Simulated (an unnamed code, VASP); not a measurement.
# TiO2 (Rutile): VASP beside the unnamed code, part 3 of 3

Aim: how closely do two programs agree when they are given the same cell, functional and k mesh? The cell is taken from a series of runs on this material, whose earlier steps may have relaxed, scaled, displaced or heated it; both programs get it as it stands.

VASP 6.6.1 and the unnamed code.

So far: Set-up; VASP: zone-centre phonons, LDA.

**3. The unnamed code: zone-centre phonons, LDA**

Level of this step: the unnamed code beside VASP: Kohn-Sham DFT, plane waves, LDA (unnamed code).

The unnamed code runs on its PAW soft_1 files.

The same cell, functional (in two slightly different forms) and mesh now go to the unnamed code, which takes its cutoff from its data sets.

Input file input.yaml:

```yaml
crystal:
  lattice:
    - [4.4940157396, 0.0, 0.0]
    - [0.0, 4.4940157396, 0.0]
    - [0.0, 0.0, 2.8995530418]
  atoms:
    - { symbol: Ti, position: [0.0, 0.0, 0.0] }
    - { symbol: Ti, position: [0.5, 0.5, 0.5] }
    - { symbol: O, position: [0.3030554101, 0.3030554101, 0.0] }
    - { symbol: O, position: [0.1969445899, 0.8030554101, 0.5] }
    - { symbol: O, position: [0.6969445899, 0.6969445899, 0.0] }
    - { symbol: O, position: [0.8030554101, 0.1969445899, 0.5] }
kpoints:
  mp_grid: { grid: [6, 6, 12] }
hamiltonian:
  xc: lda
  pseudopotentials: { kind: paw, paw: { folder: soft_1 }, xc_functional: pbe }
scf:
  occupations: { method: fixed }
  lower_state_search: "off"
output:
  eigenvalues: true
phonons:
  method: dfpt
  dielectric: true
  rigid_motions: translations
  qmesh: [2, 2, 4]
  temperatures: { t_max: 1000, t_step: 50 }
  qpath:
    path:
      - [[0.0, 0.0, 0.0], [0.0, 0.5, 0.0], [0.5, 0.5, 0.0], [0.0, 0.0, 0.0], [0.0, 0.0, 0.5], [0.0, 0.5, 0.5], [0.5, 0.5, 0.5], [0.0, 0.0, 0.5]]
      - [[0.0, 0.5, 0.0], [0.0, 0.5, 0.5]]
      - [[0.5, 0.5, 0.0], [0.5, 0.5, 0.5]]
    npoints: 10
```

Launch:

```sh
$ dft run input.yaml --threads 18 --pin off --max-ram 92160MiB --backend cuda --events-out ev --progress --plain --runs-dir out
```

Numbers of over 12 decimals in the logs are rounded to 6 here.

The log of the run:

```text
Warning: phonons: the dynamical matrix that this run interpolates holds no multipole term above the dipole-dipole one, and a site of this crystal is no centre of inversion, so its interpolated transverse optical and acoustic branches and sound speeds can stay off near Gamma, and the density of states and the thermodynamics with them. What a run solves at a wave vector of phonons.qpoints, Gamma apart, where the deck admits one, is free of this, and under fd what a larger phonons.supercell samples
Engine: dft, aarch64-unknown-linux-gnu
Pseudopotentials: kind: paw
Pseudopotential: Ti, paw, valence charge 12, recommended cutoff 420 eV (normal), soft_1/Ti.paw
Pseudopotential: O, paw, valence charge 6, recommended cutoff 420 eV (normal), soft_1/O.paw
Functional definition: SPW92
  exchange = slater_x
  correlation = pw_c
[...]
Crystal: 6 atoms, lattice volume = 58.560 Å³
Basis set: ecut = 420 eV, 1153 PW (Γ), exchange–correlation on 64×64×40 points (8 copies of the dense FFT grid, shifted against one another)
Bands: 30, of which v1, the nominal top of the filled ones, is band 24 counted from 1 (23 counted from 0)
Symmetry: 16 space group operations
k-points: 220 of 432 (irreducible under 1 space group operation, time reversal used)
Non-local potential: Ti, projectors of the file, l = 0: 3, l = 1: 2, l = 2: 3, l = 3: 1
Non-local potential: O, projectors of the file, l = 0: 2, l = 1: 2, l = 2: 1
PAW form: soft (Blöchl's): semilocal exchange-correlation on the pseudo side does not see the compensation charge
PAW frozen core: Ti, regenerated for the run's functional, and the local potential with it (the file was generated under x = pbe(κ = 0.804, μ = 0.219515), c = pbe(β = 0.066725))
PAW frozen core: O, regenerated for the run's functional, and the local potential with it (the file was generated under x = pbe(κ = 0.804, μ = 0.219515), c = pbe(β = 0.066725))
PAW one-centre angular grid: Ti, 590 points (default); XC on 64 Gauss nodes
PAW one-centre angular grid: O, 110 points (default); XC on 64 Gauss nodes
Initial density: superposition of atomic densities (chi_scale 0.1, normalization cell, long waves kept (reshape's long-wave potential 0.00 eV rms))
Initial wavefunctions: pseudopotential atomic-orbital guess
[...]
Functional: x = slater, c = lda
SCF iter   1: F=—  HF=-7130.778484 eV  |F-HF|=—  |Δ(HF+E_count)|=         —  Δρ=6.18e-2  dr2=2.08e0  ethr=3.10e-3  ⟨swp⟩=4.0  Hψ=21566  notcnv=0  defer=497
preconditioner: auto → Resta (q_TF=auto, 2.639 Å⁻¹)  ε∞=8.6  [insulator: Δε(μ)=2.046 eV  Ē_g=9.937 eV  n_scr=18 (ndim 8)  ℏωp=27.4 eV  f_vac=0.000  ε∞_Penn≈8.6]
SCF iter   2: F=—  HF=-7130.528786 eV  |F-HF|=—  |Δ(HF+E_count)|=   2.50e-1  Δρ=3.52e-2  dr2=6.13e-1  ethr=3.10e-3  ⟨swp⟩=2.4  Hψ=11543  notcnv=0  defer=433
[...]
SCF iter  10: F=-7130.374713 eV  HF=-7130.374713 eV  |F-HF|=1.09e-11  |Δ(HF+E_count)|=  1.53e-10  Δρ=1.93e-7  dr2=1.90e-11  ethr=1.00e-12  ⟨swp⟩=10.4  Hψ=34711  notcnv=0
SCF 1 converged in 10 iterations: F = -7130.374713 eV  dr2 = 1.90e-11
  greatest PAW one-centre occupation: 0.998 electrons in one spin orbital (limit 2), on the Ti atom at site 1 (counted from 0), in its partial waves of l = 0
[...]
NSCF: frozen V_eff on 70 k-points, pencils in batches of 32, up to order 120
[...]
NSCF: frozen V_eff on 70 k-points
[...]
DFPT response loops at q = (0, 0, 0) (fractional): preconditioner auto → Resta (q_TF=auto, 2.639 Å⁻¹)  ε∞=5.6 (no band partly filled); β = 1.00, the filter's whole step (`scf.mixing.beta` (0.50) is not read by the response loops at its default; to damp them type it under 1.00, their step now; it binds the ground state too); Anderson in place of MSR1; while a model of the screening serves, it and β = 1 on shorter waves in the place of filter and β
[...]
DFPT response loops at Γ: preconditioner auto → Resta (q_TF=auto, 2.639 Å⁻¹)  ε∞=5.6 (no band partly filled); β = 1.00, the filter's whole step (`scf.mixing.beta` (0.50) is not read by the response loops at its default; to damp them type it under 1.00, their step now; it binds the ground state too); Broyden in place of MSR1
[...]
SCF 1 converged in 4 iterations: F = -7130.368284 eV  dr2 = 4.88e-8
[...]
SCF converged after 10 iterations
[...]
423.04      1             0.0000
        423.31      1             0.0000
        451.81      1             1.6032
        487.14      2             0.0000
        501.60      1            29.3103
        643.94      1             0.0000
        833.88      1           115.3003
        856.59      1             0.0000
  optical modes at Γ + LO–TO along q̂ = [0.0000, 1.0000, 0.0000]:
      ω (cm⁻¹)  modes    IR ((D/Å)²/amu)
        104.34      1             0.0000
        115.15      1             0.0000
        162.74      1            75.9960
        187.92      1           137.4390
        354.44      1             2.4769
        410.62      1            14.0741
        423.04      1             0.0000
        423.31      1             0.0000
        451.81      1             1.6032
        487.14      2             0.0000
        501.60      1            29.3103
        643.94      1             0.0000
        833.88      1           115.3003
        856.59      1             0.0000
  optical modes at Γ + LO–TO along q̂ = [0.0000, 0.0000, 1.0000]:
      ω (cm⁻¹)  modes    IR ((D/Å)²/amu)
        104.34      1             0.0000
        115.15      1             0.0000
        162.74      2           151.9921
        410.62      2            28.1482
        423.04      1             0.0000
        423.31      1             0.0000
        487.14      2             0.0000
        501.60      2            58.6207
        643.94      1             0.0000
        782.65      1           137.4390
        856.59      1             0.0000
--- Phonons (arbitrary-q DFPT): 9 irreducible q on the 2×2×4 mesh ---
  q = [0.0000, 0.0000, 0.0000] (star 1, of the zone-centre solve; hermiticity 7.28e-12, symmetrization 3.18e-13): -0.00 -0.00 0.00 104.34 115.15 162.74 162.74 187.92 410.62 410.62 423.04 423.31 487.14 487.14 501.60 501.60 643.94 856.59
  q = [0.0000, 0.0000, 0.2500] (star 2, 4 solved perturbations in 708 linear systems a pass and spin channel, the states on 120 of 432 k-point pairs; hermiticity 9.45e-11, symmetrization 2.40e-13): 74.13 74.13 153.29 259.77 259.77 302.28 342.30 356.27 356.27 387.63 444.37 444.37 502.65 508.63 508.63 620.17 768.31 812.76
  q = [0.0000, 0.0000, -0.5000] (star 1, 4 solved perturbations in 413 linear systems a pass and spin channel, the states on 70 of 432 k-point pairs; hermiticity 3.80e-11, symmetrization 1.06e-13): 99.40 99.40 266.50 266.50 282.35 282.35 317.81 317.81 418.35 418.35 471.87 471.87 523.14 523.14 578.15 578.15 740.42 740.42
  q = [0.0000, -0.5000, 0.0000] (star 2, 6 solved perturbations in 756 linear systems a pass and spin channel, the states on 112 of 432 k-point pairs; hermiticity 6.98e-11, symmetrization 9.80e-14): 106.14 106.14 185.71 185.71 295.74 295.74 325.09 325.09 329.34 329.34 390.02 390.02 490.38 490.38 585.87 585.87 847.52 847.52
  q = [0.0000, -0.5000, 0.2500] (star 4, 6 solved perturbations in 1296 linear systems a pass and spin channel, the states on 192 of 432 k-point pairs; hermiticity 2.52e-11, symmetrization 8.71e-14): 159.03 159.03 201.92 201.92 251.11 251.11 317.92 317.92 386.77 386.77 448.18 448.18 503.47 503.47 588.66 588.66 782.87 782.87
  q = [0.0000, -0.5000, -0.5000] (star 2, 6 solved perturbations in 756 linear systems a pass and spin channel, the states on 112 of 432 k-point pairs; hermiticity 1.14e-11, symmetrization 3.53e-14): 102.90 102.90 146.29 146.29 221.19 221.19 314.41 314.41 412.21 412.21 518.94 518.94 539.95 539.95 593.65 593.65 712.08 712.08
  q = [-0.5000, -0.5000, 0.0000] (star 1, 4 solved perturbations in 413 linear systems a pass and spin channel, the states on 70 of 432 k-point pairs; hermiticity 2.87e-11, symmetrization 1.20e-13): 77.06 77.06 103.36 103.36 248.67 248.67 304.89 304.89 335.76 335.76 382.08 382.08 489.17 489.17 542.48 542.48 824.20 824.20
  q = [-0.5000, -0.5000, 0.2500] (star 2, 4 solved perturbations in 708 linear systems a pass and spin channel, the states on 120 of 432 k-point pairs; hermiticity 2.02e-11, symmetrization 6.57e-14): 68.90 68.90 234.46 234.46 285.39 285.39 336.06 336.06 389.81 389.81 450.12 450.12 466.63 466.63 519.60 519.60 790.88 790.88
  q = [-0.5000, -0.5000, -0.5000] (star 1, 4 solved perturbations in 413 linear systems a pass and spin channel, the states on 70 of 432 k-point pairs; hermiticity 5.19e-12, symmetrization 1.41e-13): 86.93 86.93 207.57 207.57 262.95 262.95 278.64 278.64 478.18 478.18 485.97 485.97 503.36 503.36 515.30 515.30 749.48 749.48
  sum rule: each row above includes the acoustic sum rule's correction from the zone centre's row sums; it moved no ω² by more than (1.25 cm⁻¹)²
  mesh force constants: q→R imaginary residual 8.64e-18; ASR residual 7.291e-5 → 0.000e0 eV/Å²; symmetrization residual 1.776e-14 eV/Å²
  interpolated dispersion: 94 rows × 18 modes
  density of states and harmonic sums: on the 14×14×24 q-mesh, interpolated from the force constants of a 2×2×4 supercell (with the dipole–dipole term)
  largest difference from the sums on the solved wave vectors: F 7.14e-3 eV, S 2.38e-5 and C_V 1.56e-5 eV/K
  zero-point energy: 0.442346 eV/cell   skipped modes (ω ≤ 0): 3   left out of the sums: 3.54e-5 of the cell's modes: C_V's classical limit lies that fraction below 3 k_B per atom; for a crystal, a wire or a layer, F and S can be off by more, and a phonons.interpolated_qmesh denser along its periods is the remedy for the sampling
```

The job ended after 17 s (1 × NVIDIA GB200 with 18 threads of Arm Neoverse V2, shared host; peak memory 2.4 GiB).

Reading the cycles: dr2 is the Hartree energy of the density residual (eV), the measure of convergence; HF is the Harris–Foulkes estimate of the energy, which meets the free energy F at convergence.

**4. Differences**

Known differences besides the potentials themselves: fixed occupations in the unnamed code, narrow Gaussian smearing in VASP; VASP's run holds the zone centre alone; the cutoff is 420 eV in the unnamed code and 600 eV in VASP; VASP's log shows a relativistic correction to its local exchange, the unnamed code's none. Total energies have different zeros and are not compared.

Compared:

```csv
quantity,unnamed code,VASP,difference
ε∞ xx,7.52,7.57,-0.74 %
ε∞ yy,7.52,7.57,-0.74 %
ε∞ zz,8.67,8.74,-0.80 %
Born charge of Ti1 (mean of the diagonal) (e),6.80,6.81,-0.02
Born charge of O3 (mean of the diagonal) (e),-3.40,-3.41,+0.01
optical mode 1 (cm⁻¹),104.3,99.4,+4.98 %
optical mode 2 (cm⁻¹),115.2,124.9,-7.79 %
optical mode 3 to 4 (cm⁻¹),162.7,175.8,-7.41 %
optical mode 5 (cm⁻¹),187.9,208.8,-9.99 %
optical mode 6 to 7 (cm⁻¹),410.6,417.2,-1.58 %
optical mode 8 (cm⁻¹),423.0,422.3,+0.17 %
optical mode 9 (cm⁻¹),423.3,431.3,-1.85 %
optical mode 10 to 11 (cm⁻¹),487.1,490.5,-0.69 %
optical mode 12 to 13 (cm⁻¹),501.6,508.9,-1.43 %
optical mode 14 (cm⁻¹),643.9,649.7,-0.88 %
optical mode 15 (cm⁻¹),856.6,858.7,-0.24 %
```

Modes are paired by rising frequency, not by their patterns, so a pair may set unlike modes beside each other; they are those without the splitting of longitudinal modes.

**5. Results**

| Property | Result |
| --- | --- |
| r.m.s. difference of the optical zone-centre modes, each program's sorted by frequency (zone-centre phonons, LDA) | 9.0 cm⁻¹ |
| difference in optical mode 5 (zone-centre phonons, LDA) | -10.0 % |

The r.m.s. difference of the optical zone-centre modes, each program's sorted by frequency is 9.0 cm⁻¹ (zone-centre phonons, LDA). Among the rows given in per cent, the largest difference of the zone-centre phonons, LDA pair is in optical mode 5, -10.0 %. What causes the difference of the zone-centre phonons, LDA pair stays open here. How closely two codes agree says nothing of how well the functional describes the real material.

[Lines on the potential files, build, host, timing and source positions are cut from VASP's logs without a mark.]

[Logs are printed without paths, hosts, clocks, repeated set-up lines and the standing remarks that a program may print on its own settings, such as how far it seeks lower states.]

[Hosts, paths, dates, database ids (printed as entryN), source tags and the programs' standing remarks are cut or masked in the printed files.]

[VASP runs that did not converge can be left out without a line of their own.]
